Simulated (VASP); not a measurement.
# Settings for PtS₂: energy to pull the layers apart

PtS₂, P-3m1 (no. 164), 3 atoms in the cell. PBE with ULG; PAW potentials Pt, S (PBE set). VASP 6.6.1.

Wanted: separation energy at the given spacing within 0.2 meV/Å²; stress along the normal within 0.05 GPa.

The series start from Width added to each gap for the separated layers (Å): 8; ENCUT (eV): 520; k spacing (1/Å): 0.4; PREC: Accurate; LASPH: yes; EDIFF (eV): 1e-7; VDW_RADIUS (Å): 50; LVDW_EWALD: no; ALGO: Normal. Each series keeps the choices made before it, and each single choice may use up half of a tolerance. Times cover all steps of a run.

## Width added to each gap for the separated layers (Å)

| Width added to each gap for the separated layers (Å) | Separation energy at the given spacing (meV/Å²) | Stress along the normal (GPa) | Time (s) |
|---|---|---|---|
| 3 | 4.92 | 9.021 | 15 |
| 5 | 6.14 | 9.021 | 15 |
| 8 | 6.57 | 9.021 | 22 |
| 12 | 6.71 | 9.021 | 19 |
| 16 (reference) | 6.75 | 9.021 | 27 |

## ENCUT (eV)

| ENCUT (eV) | Separation energy at the given spacing (meV/Å²) | Stress along the normal (GPa) | Time (s) |
|---|---|---|---|
| 300 | 6.70 | 8.588 | 9.3 |
| 350 | 6.71 | 8.849 | 12 |
| 400 | 6.71 | 9.030 | 13 |
| 450 | 6.72 | 9.041 | 19 |
| 520 | 6.71 | 9.021 | 19 |
| 600 | 6.71 | 9.076 | 23 |
| 700 | 6.71 | 9.091 | 31 |
| 800 (reference) | 6.71 | 9.083 | 45 |

## k spacing (1/Å)

| k spacing (1/Å) | Separation energy at the given spacing (meV/Å²) | Stress along the normal (GPa) | Time (s) |
|---|---|---|---|
| 0.8 | 8.73 | 8.528 | 22 |
| 0.55 | 12.65 | 7.958 | 15 |
| 0.4 | 6.71 | 9.076 | 23 |
| 0.3 | 6.87 | 9.037 | 31 |
| 0.22 (reference) | 7.14 | 8.992 | 47 |

## PREC

| PREC | Separation energy at the given spacing (meV/Å²) | Stress along the normal (GPa) | Time (s) |
|---|---|---|---|
| Low | 7.15 | 8.983 | 19 |
| Normal | 7.14 | 8.993 | 21 |
| Accurate (reference) | 7.14 | 8.992 | 47 |

## LASPH

| LASPH | Separation energy at the given spacing (meV/Å²) | Stress along the normal (GPa) | Time (s) |
|---|---|---|---|
| no | 7.21 | 8.938 | 16 |
| yes (reference) | 7.15 | 8.983 | 19 |

## EDIFF (eV)

| EDIFF (eV) | Separation energy at the given spacing (meV/Å²) | Stress along the normal (GPa) | Time (s) |
|---|---|---|---|
| 0.0001 | 7.12 | 9.142 | 11 |
| 1e-5 | 7.15 | 9.001 | 16 |
| 1e-6 | 7.15 | 8.980 | 17 |
| 1e-7 (reference) | 7.15 | 8.983 | 19 |

## VDW_RADIUS (Å)

| VDW_RADIUS (Å) | Separation energy at the given spacing (meV/Å²) | Stress along the normal (GPa) | Time (s) |
|---|---|---|---|
| 10 | 6.22 | 9.079 | 16 |
| 15 | 6.91 | 9.022 | 16 |
| 25 | 7.10 | 9.005 | 16 |
| 35 | 7.14 | 9.002 | 16 |
| 50 | 7.15 | 9.001 | 16 |
| 70 (reference) | 7.16 | 9.000 | 16 |

## LVDW_EWALD

| LVDW_EWALD | Separation energy at the given spacing (meV/Å²) | Stress along the normal (GPa) | Time (s) |
|---|---|---|---|
| no | 7.10 | 9.005 | 16 |
| yes | 7.16 | 9.000 | 17 |

## ALGO

| ALGO | Separation energy at the given spacing (meV/Å²) | Stress along the normal (GPa) | Time (s) |
|---|---|---|---|
| Normal | 7.10 | 9.005 | 16 |
| Fast | 7.10 | 8.985 | 13 |
| All | 7.10 | 8.995 | 13 |

## Question

The rows run from the loosest to the tightest (no order: LVDW_EWALD, ALGO). For each series: choose the loosest value from which every tighter one stays within half of the tolerance; where there is no order, keep the first row unless others stay within half of the tolerance and take at least 30 % less time, and then take the fastest.

## Answer

- Width added to each gap for the separated layers (Å): 12
- ENCUT (eV): 600
- k spacing (1/Å): 0.22, the tightest run, since the next looser one is off by more than half of the tolerance (convergence isn't shown beyond it)
- PREC: Low
- LASPH: yes, the last of the list; the one before it is off by more than half of the tolerance
- EDIFF (eV): 1e-5
- VDW_RADIUS (Å): 25
- LVDW_EWALD: no
- ALGO: Normal

## All choices together

| Input | Separation energy at the given spacing (meV/Å²) | Stress along the normal (GPa) | Time (s) |
|---|---|---|---|
| program defaults, coarse mesh (naive) | 9.27 | 7.503 | 2.1 |
| chosen settings | 7.10 | 9.005 | 16 |
| reference settings throughout | 7.19 | 8.997 | 102 |

The chosen settings stay within the tolerance of the reference run, but the reference itself isn't shown to be converged in: k spacing (1/Å).

## The input

INCAR:
```
ALGO = Normal
EDIFF = 1E-5
ENCUT = 600
GGA = PE
GGA_COMPAT = F
ISIF = 2
ISMEAR = 0
IVDW = 3
KPAR = 4
LASPH = T
LCHARG = F
LREAL = F
LWAVE = F
NELM = 150
PREC = Low
SIGMA = 0.02
VDW_RADIUS = 25.0
```

KPOINTS.step1:
```
Automatic mesh
0
Gamma
  10 10 6
  0 0 0
```

KPOINTS.step2:
```
Automatic mesh
0
Gamma
  10 10 2
  0 0 0
```

POSCAR.step1:
```
PtS2
1.0
    3.5432000000      0.0000000000      0.0000000000
   -1.7716000000      3.0685012107      0.0000000000
    0.0000000000      0.0000000000      5.0388000000
Pt S
1 2
Direct
    0.0000000000      0.0000000000      0.0000000000
    0.6666666670      0.3333333330      0.7730000000
    0.3333333330      0.6666666670      0.2270000000
```

POSCAR.step2:
```
PtS2
1.0
    3.5432000000      0.0000000000      0.0000000000
   -1.7716000000      3.0685012107      0.0000000000
    0.0000000000      0.0000000000     17.0388000000
Pt S
1 2
Direct
    0.0000000000      0.0000000000      0.0000000000
    0.6666666670      0.3333333330      0.9328704130
    0.3333333330      0.6666666670      0.0671295870
```

Commands (each step's output is kept before the next begins):
```
cat potpaw_PBE.64/Pt/POTCAR potpaw_PBE.64/S/POTCAR > POTCAR
cp KPOINTS.step1 KPOINTS
cp POSCAR.step1 POSCAR
mpirun -np 4 vasp_std > vasp.out
rm WAVECAR CHG
cp KPOINTS.step2 KPOINTS
cp POSCAR.step2 POSCAR
mpirun -np 4 vasp_std > vasp.out
```

The chosen input took VASP 6.6.1 16 s on 4 cores (Intel Xeon 6975P-C (Granite Rapids)), a shared host.

## An input that fails: ENCUT 150

It runs to its end, but against the unchanged starting input it is off by 8.97 meV/Å² in the separation energy at the given spacing, 75.916 GPa in the stress along the normal.

Changes against the starting input:
```
(all steps)
- ENCUT = 520
+ ENCUT = 150
```
